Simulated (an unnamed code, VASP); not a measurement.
# Cross-check of AlHO2 (Bohmite) between VASP and the unnamed code

Aim: how closely do two programs agree when they are given the same cell, functional and k mesh?

Program: the unnamed code. Level of theory: plane waves, with VASP 6.6.1 beside it; single point at LDA. Results are calculated unless marked as measured.

## 1. Set-up

Symmetry: Cmc2_1, No. 36, orthorhombic system. The conventional cell has a = 2.876 Å, b = 12.240 Å, c = 3.709 Å, α = 90.00°, β = 90.00°, γ = 90.00°. Al has 6 O at 1.81 to 1.95 Å nearest. O has 2 H at 0.93 to 1.81 Å and 2 Al at 1.90 Å nearest. Nearest to O lie 4 Al at 1.81 to 1.95 Å. Nearest to H lie 1 O at 0.93 Å. Farther neighbours and most contacts between anions are not listed.

## 2. The unnamed code: single point, LDA

The unnamed code runs on its default PAW (the set named soft_2) files.

With cell and atoms fixed, the geometry can't cause a difference; cores, projectors, grids and the points listed under the comparison can.

input.yaml reads:

```yaml
crystal:
  lattice:
    - [1.438, -6.12, 0.0]
    - [1.438, 6.12, 0.0]
    - [0.0, 0.0, 3.709]
  atoms:
    - { symbol: Al, position: [0.6834, 0.3166, 0.75] }
    - { symbol: Al, position: [0.3166, 0.6834, 0.25] }
    - { symbol: O, position: [0.0818, 0.9182, 0.7344] }
    - { symbol: O, position: [0.9182, 0.0818, 0.2344] }
    - { symbol: O, position: [0.2901, 0.7099, 0.7313] }
    - { symbol: O, position: [0.7099, 0.2901, 0.2313] }
    - { symbol: H, position: [0.0202, 0.9798, 0.8804] }
    - { symbol: H, position: [0.9798, 0.0202, 0.3804] }
hamiltonian:
  xc: lda
  pseudopotentials: { kind: paw }
kpoints:
  mp_grid: { grid: [7, 7, 5] }
scf:
  occupations: { method: gaussian, width: 0.01 }
  n_extra_bands: 6
output:
  forces: true
  stress: true
  eigenvalues: true
  write_density: true
  write_potential: true
  elf: true
  volumetric_format: npy
```

Run with:

```console
dft run input.yaml --threads 4 --pin off --max-ram 9216MiB --backend cpu --events-out ev --progress --plain --runs-dir out
```

Numbers of over 12 decimals in the logs are rounded to 6 here.

Log:

```text
basis.fft_grid_basis auto: the FFT boxes are laid along the combinations [[1, 1, 0], [0, 1, 0], [0, 0, 1]] of the cell's own vectors, 2.876, 6.287 and 3.709 Å long. The dense box has 20×45×25 points. Along the cell's own vectors, as sized, it would have 45×45×25, 2.25 times as many. Of the 4 symmetry operations that the crystal satisfies within crystal.symmetry.tolerance (time reversal apart; of a slab, those that ke [...]
scf.n_extra_bands = 6 over 16 filled bands (N_el = 32.0): the run solves 22 bands
Engine: dft, aarch64-unknown-linux-gnu
Pseudopotentials: kind: paw
Pseudopotential: Al, paw, valence charge 3, recommended cutoff 420 eV (normal), Al.paw
Pseudopotential: O, paw, valence charge 6, recommended cutoff 420 eV (normal), O.paw
Pseudopotential: H, paw, valence charge 1, recommended cutoff 420 eV (normal), H.paw
Functional definition: SPW92
  exchange = slater_x
  correlation = pw_c
Crystal: 8 atoms, lattice volume = 65.283 Å³
Basis set: ecut = 420 eV, 1277 PW (Γ), FFT grids on a1+a2, a2, a3
Bands: 22, of which v1, the nominal top of the filled ones, is band 16 counted from 1 (15 counted from 0)
Symmetry: 4 space group operations
Space group: Cmc21 (ITA 36), of the structure as read, at distance tolerance 4.0e-5 Å
k-points: 48 of 245 (time reversal used)
Non-local potential: Al, projectors of the file, l = 0: 2, l = 1: 2, l = 2: 1
Non-local potential: O, projectors of the file, l = 0: 2, l = 1: 2, l = 2: 1
Non-local potential: H, projectors of the file, l = 0: 2, l = 1: 1
PAW form: soft (Blöchl's): semilocal exchange-correlation on the pseudo side does not see the compensation charge
PAW frozen core: Al, regenerated for the run's functional, and the local potential with it (the file was generated under x = pbe(κ = 0.804, μ = 0.219515), c = pbe(β = 0.066725))
PAW frozen core: O, regenerated for the run's functional, and the local potential with it (the file was generated under x = pbe(κ = 0.804, μ = 0.219515), c = pbe(β = 0.066725))
PAW one-centre angular grid: Al, 110 points (default); XC on 64 Gauss nodes
PAW one-centre angular grid: O, 110 points (default); XC on 64 Gauss nodes
PAW one-centre angular grid: H, 110 points (default); XC on 64 Gauss nodes
Initial density: superposition of atomic densities (neutral atoms: chi_scale 0, normalization atom), corrected by the library's trained network
Initial wavefunctions: pseudopotential atomic-orbital guess
Functional: x = slater, c = lda
SCF iter   1: F=—  HF=-3286.993680 eV  |F-HF|=—  |Δ(HF+E_count)|=         —  Δρ=1.40e-2  dr2=1.10e-1  ethr=1.77e-3  ⟨swp⟩=7.1  Hψ=6118  notcnv=0
preconditioner: auto → none  [insulator: Δε(μ)=5.126 eV  Ē_g=17.028 eV  σ=0.010 eV  W_gap=1.00  n_scr=14 (ndim 8)  ℏωp=26.0 eV  f_vac=0.047  D(μ)=0.00/eV (n_scr^D=0)  ε∞_Penn≈3.3]
SCF iter   2: F=—  HF=-3286.961817 eV  |F-HF|=—  |Δ(HF+E_count)|=   3.19e-2  Δρ=6.68e-3  dr2=1.29e-2  ethr=3.44e-4  ⟨swp⟩=2.2  Hψ=2269  notcnv=0  defer=75
SCF iter   3: F=—  HF=-3286.957679 eV  |F-HF|=—  |Δ(HF+E_count)|=   4.14e-3  Δρ=1.86e-3  dr2=9.95e-4  ethr=4.03e-5  ⟨swp⟩=2.3  Hψ=1975  notcnv=0  defer=75
SCF iter   4: F=—  HF=-3286.957277 eV  |F-HF|=—  |Δ(HF+E_count)|=   4.02e-4  Δρ=5.92e-4  dr2=1.60e-4  ethr=3.11e-6  ⟨swp⟩=2.7  Hψ=2118  notcnv=0  defer=75
SCF iter   5: F=—  HF=-3286.957225 eV  |F-HF|=—  |Δ(HF+E_count)|=   5.12e-5  Δρ=1.23e-4  dr2=4.08e-6  ethr=5.01e-7  ⟨swp⟩=2.1  Hψ=1578  notcnv=0  defer=75
SCF iter   6: F=—  HF=-3286.957224 eV  |F-HF|=—  |Δ(HF+E_count)|=   1.87e-6  Δρ=2.63e-5  dr2=1.90e-7  ethr=1.27e-8  ⟨swp⟩=2.2  Hψ=1764  notcnv=0  defer=75
SCF iter   7: F=-3286.957223 eV  HF=-3286.957223 eV  |F-HF|=9.38e-9  |Δ(HF+E_count)|=   5.26e-8  Δρ=8.43e-6  dr2=1.87e-8  ethr=3.13e-10  ⟨swp⟩=14.4  Hψ=7636  notcnv=0
SCF 1 converged in 7 iterations: F = -3286.957223 eV  dr2 = 1.87e-8
  greatest PAW one-centre occupation: 0.858 electrons in one spin orbital (limit 2), on the O atom at site 3 (counted from 0), in its partial waves of l = 0
SCF converged after 7 iterations
Free energy (F): -3286.957223 eV
Harris-Foulkes:  -3286.957223 eV  (|F-HF|=9.38e-9)
Internal energy: -3286.957223 eV  (E = F + TS)
E sigma→0 (E₀):  -3286.957223 eV
Fermi energy:    7.187086 eV
--- Per-component energies (eV) ---
  E_band       = -73.508272
  E_kinetic    = 792.116334
  E_local      = -1689.974159  (includes V_loc(G=0)·N_el)
  E_nonlocal   = 223.651785
  E_hartree    = 611.130804
  E_xc         = -391.092326
  E_vxc        = -460.901281  (∫ρ·V_xc dr)
  E_paw        = -1479.789982  (= ΣΔE_a)
  E_vpaw       = -160.673883  (= ΣTr[D̂ρ^β])
  E_aug_tail   = 0.007942  (compensation charges beyond the density's cutoff)
  E_ewald      = -1353.506739
  E_core_change = 0.499119  (= ΣΔE_core)
  E_smearing   = -0.000000  (= −TS)
  E_closure    = 0.000000  (closes the sum)
  Σ components = -3286.957223   (vs F -3286.957223, Δ=0.00e0)
--- Forces (eV/Å), atoms counted from 1 ---
  atom   1  Al     0.00000000     0.40973369    -0.84141573
  atom   2  Al     0.00000000    -0.40973369    -0.84141573
  atom   3  O      0.00000000    -2.95883053    -2.16519264
  atom   4  O      0.00000000     2.95883053    -2.16519264
  atom   5  O      0.00000000     0.38534998     0.85472104
  atom   6  O      0.00000000    -0.38534998     0.85472104
  atom   7  H      0.00000000     2.60279144     2.15189171
  atom   8  H      0.00000000    -2.60279144     2.15189171
  max |Σ_I F_I| component: 8.76e-6 eV/Å
--- Stress (GPa, compression-positive) ---
       -5.911413       0.000000       0.000000
        0.000000       3.323044       0.000000
        0.000000       0.000000       2.635783
  P = ⅓ Tr σ = 0.0158 GPa (0.158 kbar)
--- Band table (eV; the first three rows and the last of 48) ---
  k-point 0: bands = [... 12 lower, 3.2928, 3.6991, 3.9506, 4.5348, 9.8348, 13.3227, 13.6906, 14.2862, ... 2 higher]
  k-point 1: bands = [... 12 lower, 3.2521, 3.3438, 3.5888, 4.2383, 10.6059, 13.8037, 14.0622, 14.0816, ... 2 higher]
  k-point 2: bands = [... 12 lower, 3.1783, 3.5611, 3.6213, 3.7129, 11.9951, 13.2739, 14.0666, 14.4449, ... 2 higher]
  k-point 47: bands = [... 12 lower, 3.1470, 3.5649, 3.7595, 4.1246, 12.3491, 13.5536, 13.9673, 14.8809, ... 2 higher]
```

Elapsed: 3.9 s, on 4 threads of Arm Neoverse V1, shared host; peak memory 0.4 GiB.

The run ends at a pressure of 0.02 GPa, with forces up to 3.7 eV/Å.

## 3. VASP: single point, LDA

The same cell, functional (in two slightly different forms), mesh and smearing now go to VASP, with its own data sets and cutoff.

Lines of VASP's logs that name or quote its potential files are left out.

INCAR reads:

```
SYSTEM = AlHO2
PREC = Accurate
ENCUT = 520
EDIFF = 1E-07
NELM = 100
ISMEAR = 0
SIGMA = 0.01
LREAL = .FALSE.
ALGO = Normal
GGA = CA
NBANDS = 24
LORBIT = 11
LWAVE = .FALSE.
LCHARG = .FALSE.
KPAR = 4
```

POSCAR reads:

```
AlHO2
1.0
    1.4380000000     -6.1200000000      0.0000000000
    1.4380000000      6.1200000000      0.0000000000
    0.0000000000      0.0000000000      3.7090000000
Al O H
2 4 2
Direct
    0.6834000000      0.3166000000      0.7500000000
    0.3166000000      0.6834000000      0.2500000000
    0.0818000000      0.9182000000      0.7344000000
    0.9182000000      0.0818000000      0.2344000000
    0.2901000000      0.7099000000      0.7313000000
    0.7099000000      0.2901000000      0.2313000000
    0.0202000000      0.9798000000      0.8804000000
    0.9798000000      0.0202000000      0.3804000000
```

KPOINTS reads:

```
Automatic mesh
0
Gamma
7 7 5
0 0 0
```

PAW data sets: Al, O and H (PBE family, release 64).

Run with:

```console
mpirun -np 4 vasp_std
```

Log:

```text
[banner, memory and clock lines left out]
running    4 mpi-ranks, on    1 nodes
 distrk:  each k-point on    1 cores,    4 groups
 distr:  one band on    1 cores,    1 groups

 POSCAR found type information on POSCAR AlO H
 POSCAR found :  3 types and       8 ions
|                                                                             |
|               ----> ADVICE to this user running VASP <----                  |
|                                                                             |
|     You enforced a specific xc type in the INCAR file but a different       |
|     [... a line on the potential file left out ...]
|     I HOPE YOU KNOW WHAT YOU ARE DOING!                                     |
|                                                                             |

 LDA part: xc-table for (Slater(with rela. corr.)+CA(PZ))
 , standard interpolation
 POSCAR, INCAR and KPOINTS ok, starting setup
 FFT: planning ... GRIDC
 FFT: planning ... GRID_SOFT
 FFT: planning ... GRID
 WAVECAR not read
 entering main loop
       N       E                     dE             d eps       ncg     rms          rms(c)
DAV:   1     0.141297077865E+03    0.14130E+03   -0.16726E+04  2304   0.125E+03
DAV:   2    -0.540274741756E+02   -0.19532E+03   -0.18726E+03  3128   0.274E+02
DAV:   3    -0.626631822253E+02   -0.86357E+01   -0.86025E+01  3064   0.589E+01
DAV:   4    -0.627364655938E+02   -0.73283E-01   -0.73272E-01  2688   0.627E+00
DAV:   5    -0.627374528543E+02   -0.98726E-03   -0.98721E-03  3072   0.725E-01    0.139E+01
DAV:   6    -0.572383115055E+02    0.54991E+01   -0.17284E+01  3016   0.270E+01    0.468E+00
DAV:   7    -0.570813103416E+02    0.15700E+00   -0.61609E-01  2992   0.517E+00    0.278E+00
DAV:   8    -0.569782105620E+02    0.10310E+00   -0.10503E-01  3008   0.324E+00    0.577E-01
DAV:   9    -0.569719305145E+02    0.62800E-02   -0.20860E-02  3040   0.128E+00    0.214E-01
DAV:  10    -0.569720238548E+02   -0.93340E-04   -0.25189E-03  2656   0.360E-01    0.104E-01
DAV:  11    -0.569719517727E+02    0.72082E-04   -0.65026E-04  3040   0.177E-01    0.304E-02
DAV:  12    -0.569719429495E+02    0.88231E-05   -0.10896E-04  2904   0.967E-02    0.176E-02
DAV:  13    -0.569719390125E+02    0.39370E-05   -0.26924E-05  3008   0.439E-02    0.984E-03
DAV:  14    -0.569719375724E+02    0.14401E-05   -0.50743E-06  2792   0.175E-02    0.344E-03
DAV:  15    -0.569719375701E+02    0.23038E-08   -0.51972E-07  2784   0.549E-03
   1 F= -.56971938E+02 E0= -.56971938E+02  d E =-.764835E-95
```

From OUTCAR (step 3):

```text
ion  position               nearest neighbor table
   1  0.683  0.317  0.750-   6 1.81   3 1.90   3 1.90   5 1.94   5 1.94   6 1.95   2 2.86   2 2.86
                             2 2.86   2 2.86
   2  0.317  0.683  0.250-   5 1.81   4 1.90   4 1.90   6 1.94   6 1.94   5 1.95   1 2.86   1 2.86
                             1 2.86   1 2.86
   3  0.082  0.918  0.734-   7 0.93   1 1.90   1 1.90
   4  0.918  0.082  0.234-   8 0.93   2 1.90   2 1.90
   5  0.290  0.710  0.731-   2 1.81   1 1.94   1 1.94   2 1.95
   6  0.710  0.290  0.231-   1 1.81   2 1.94   2 1.94   1 1.95
   7  0.020  0.980  0.880-   3 0.93
   8  0.980  0.020  0.380-   4 0.93

  LATTYP: Found a base centered orthorhombic cell.
 ALAT       =     2.8760000000
 B/A-ratio  =     4.2559109875
 C/A-ratio  =     1.2896383866

 Subroutine GETGRP returns: Found  4 space group operations
 (whereof  2 operations were pure point group operations)

The static configuration has the point symmetry C_1h.
 The point group associated with its full space group is C_2v.

 Found     48 irreducible k-points:

   k-points           NKPTS =     48   k-points in BZ     NKDIM =     48   number of bands    NBANDS=     24

   dimension x,y,z NGX =    48 NGY =   48 NGZ =   28
   dimension x,y,z NGXF=    96 NGYF=   96 NGZF=   56

   ENCUT  =  520.0 eV  38.22 Ry    6.18 a.u.  11.69 11.69  6.90*2*pi/ulx,y,z

   NELECT =      32.0000    total number of electrons

 k-points in reciprocal lattice and weights: Automatic mesh
   0.00000000  0.00000000  0.00000000       0.004
   0.14285714 -0.00000000  0.00000000       0.016
   0.28571429 -0.00000000  0.00000000       0.016
   0.42857143 -0.00000000  0.00000000       0.016
   0.14285714  0.14285714  0.00000000       0.008
   0.28571429  0.14285714  0.00000000       0.016
   0.42857143  0.14285714  0.00000000       0.016
  -0.42857143  0.14285714  0.00000000       0.016
  -0.28571429  0.14285714  0.00000000       0.016
[...]
0.42857143  0.42857143  0.40000000       0.016
  -0.42857143  0.42857143  0.40000000       0.016

 average (electrostatic) potential at core
       1 -73.8071       2 -73.8071       3 -70.5318       4 -70.5318       5 -69.6691
       6 -69.6691       7 -34.5089       8 -34.5089

 E-fermi :   3.2290

 k-point     1 :       0.0000    0.0000    0.0000
  band No.  band energies     occupation
    ...
     12       1.1603      2.00000
     13       1.8360      2.00000
     14       2.2367      2.00000
     15       2.4930      2.00000
     16       3.0797      2.00000
     17       8.3790      0.00000
     18      11.8419      0.00000
     19      12.2446      0.00000
     20      12.8266      0.00000
     21      14.6261      0.00000
    ...

 k-point     2 :       0.1429   -0.0000    0.0000
  band No.  band energies     occupation
    ...
     12       1.1248      2.00000
     13       1.3845      2.00000
     14       2.2796      2.00000
     15       2.3068      2.00000
     16       2.5027      2.00000
     17       9.1526      0.00000
     18      12.3212      0.00000
     19      12.8319      0.00000
     20      13.1757      0.00000
     21      14.9816      0.00000
    ...

 k-point     3 :       0.2857   -0.0000    0.0000
  band No.  band energies     occupation
    ...
     12       0.8201      2.00000
     13       1.0837      2.00000
     14       1.8460      2.00000
     15       1.9897      2.00000
     16       2.2888      2.00000
     17      10.6077      0.00000
     18      12.8602      0.00000
     19      13.4148      0.00000
     20      13.8699      0.00000
     21      14.7567      0.00000
    ...

  Total       -2.0436431      1.9798585      1.6056490      0.0000000      0.0000000      0.0000000
  in kB      -50.1554931     48.5900776     39.4061549      0.0000000      0.0000000      0.0000000
  external PRESSURE =      12.6135798 kB  Pullay stress =       0.0000000 kB

  energy-cutoff  :      520.00
  volume of cell :       65.28
      direct lattice vectors                 reciprocal lattice vectors
     1.438000000 -6.120000000  0.000000000     0.347705146 -0.081699346  0.000000000
     1.438000000  6.120000000  0.000000000     0.347705146  0.081699346  0.000000000
     0.000000000  0.000000000  3.709000000     0.000000000  0.000000000  0.269614451

 POSITION                                       TOTAL-FORCE (eV/Angst)
 -----------------------------------------------------------------------------------
      1.43800     -2.24482      2.78175         0.000000      0.446462     -0.909779
      1.43800      2.24482      0.92725         0.000000     -0.446462     -0.909779
      1.43800      5.11877      2.72389         0.000000     -3.123711     -2.311520
      1.43800     -5.11877      0.86939         0.000000      3.123711     -2.311520
      1.43800      2.56918      2.71239         0.000000      0.349870      0.906177
      1.43800     -2.56918      0.85789         0.000000     -0.349870      0.906177
      1.43800      5.87275      3.26540         0.000000      2.854340      2.315122
      1.43800     -5.87275      1.41090         0.000000     -2.854340      2.315122
 -----------------------------------------------------------------------------------
    total drift:                               -0.000001     -0.000000      0.000539

  FREE ENERGIE OF THE ION-ELECTRON SYSTEM (eV)
  ---------------------------------------------------
  free  energy   TOTEN  =       -56.9719375701 eV

  energy  without entropy=      -56.9719375701  energy(sigma->0) =      -56.97193757

 total charge
# of ion       s       p       d       tot
------------------------------------------
    1        0.305   0.404   0.000   0.709
    2        0.305   0.404   0.000   0.709
    3        1.540   3.681   0.000   5.221
    4        1.540   3.681   0.000   5.221
    5        1.536   3.620   0.000   5.156
    6        1.536   3.620   0.000   5.156
    7        0.644   0.175   0.000   0.819
    8        0.644   0.175   0.000   0.819
--------------------------------------------------
tot          8.050  15.760   0.000  23.810

[... 3 further parts left out ...]
```

The PAW data sets were made with PBE, though LDA sets exist; this is a small mismatch.

## 4. Differences

Known differences besides the potentials themselves: the two LDA forms differ slightly; the cutoff is 420 eV in the unnamed code and 520 eV in VASP; the unnamed code makes its cores anew for this functional, VASP keeps those of its PBE data sets; VASP's log shows a relativistic correction to its local exchange, the unnamed code's none. Total energies have different zeros and are not compared.

Both answers:

```tsv
quantity	unnamed code	VASP	difference
pressure (GPa)	0.02	1.26	-1.25
pressure without the unnamed code's Pulay correction (GPa)	-1.12	1.26	-2.38
gap on the k mesh (eV)	5.295	5.295	+0.001
```

Forces (eV/Å; atoms numbered as in POSCAR):

```tsv
atom	unnamed code x, y, z	VASP x, y, z
Al1	0.000, 0.410, -0.841	0.000, 0.446, -0.910
Al2	0.000, -0.410, -0.841	0.000, -0.446, -0.910
O3	0.000, -2.959, -2.165	0.000, -3.124, -2.312
O4	0.000, 2.959, -2.165	0.000, 3.124, -2.312
O5	0.000, 0.385, 0.855	0.000, 0.350, 0.906
O6	0.000, -0.385, 0.855	0.000, -0.350, 0.906
H7	0.000, 2.603, 2.152	0.000, 2.854, 2.315
H8	0.000, -2.603, 2.152	0.000, -2.854, 2.315
```

The forces differ by 111 meV/Å r.m.s., which is 7.0 % of the r.m.s. force of 1.60 eV/Å (both taken over all components). A gap on the mesh is an upper bound, since the band edges may lie between its points. The unnamed code's pressure holds a Pulay correction of 1.14 GPa; VASP's holds none.

## 5. Other set-ups

Further runs change the set-up of one program: the unnamed code's method, potentials or start, or VASP's data sets, cutoff or form of LDA. The table gives the unnamed code less VASP for each quantity, since a change that brings one quantity closer may part another.

```tsv
run	r.m.s. force difference (meV/Å)	pressure (GPa)	gap on the k mesh (eV)	pressure without the unnamed code's Pulay correction (GPa)
as above	111	-1.2	8.9e-4	-2.4
cores kept as stored	110	-0.76	0.0078	-1.8
The unnamed code's larger PAW set (cutoff 1050 eV)	93	-1.0	0.0056	
norm-conserving potentials (cutoff 1143 eV)	165	-2.8	0.044	-2.8
```

Wall times of the further runs, in the table's order: the unnamed code 2.2 s, the unnamed code 11 s and the unnamed code 7.3 s, on 4 threads of Arm Neoverse V1, shared host.

## 6. Outcome

| Property | Result |
| --- | --- |
| r.m.s. force difference (single point, LDA) | 7.0 % of the r.m.s. force |
| difference in pressure (single point, LDA) | -1.2 GPa |

The r.m.s. force difference is 7.0 % of the r.m.s. force (single point, LDA), beyond the 3 % picked in this series as the mark of a large difference. By the marks of this series, far apart in the single point, LDA pair: the r.m.s. force difference, 7.0 % of the r.m.s. force and the difference in pressure, -1.2 GPa. Single point, LDA, cores kept as stored: the difference in pressure goes from -1.2 to -0.76 GPa; the difference in gap on the k mesh goes from 8.9e-4 to 0.0078 eV. Single point, LDA, the unnamed code's larger PAW set (cutoff 1050 eV): the difference in gap on the k mesh goes from 8.9e-4 to 0.0056 eV. Single point, LDA, norm-conserving potentials (cutoff 1143 eV): r.m.s. force difference goes from 111 to 165 meV/Å; the difference in pressure goes from -1.2 to -2.8 GPa; the difference in gap on the k mesh goes from 8.9e-4 to 0.044 eV. How closely two codes agree says nothing of how well the functional describes the real material.

[Lines on the potential files, build, host, timing and source positions are cut from VASP's logs without a mark.]

[Logs are printed without paths, hosts, clocks, repeated set-up lines and the standing remarks that a program may print on its own settings, such as how far it seeks lower states.]

[Hosts, paths, dates, database ids (printed as entryN), source tags and the programs' standing remarks are cut or masked in the printed files.]

[VASP's PBE data sets in a run with another functional are called a small mismatch above; for pressures it isn't always small: they can move by 1 GPa and more.]
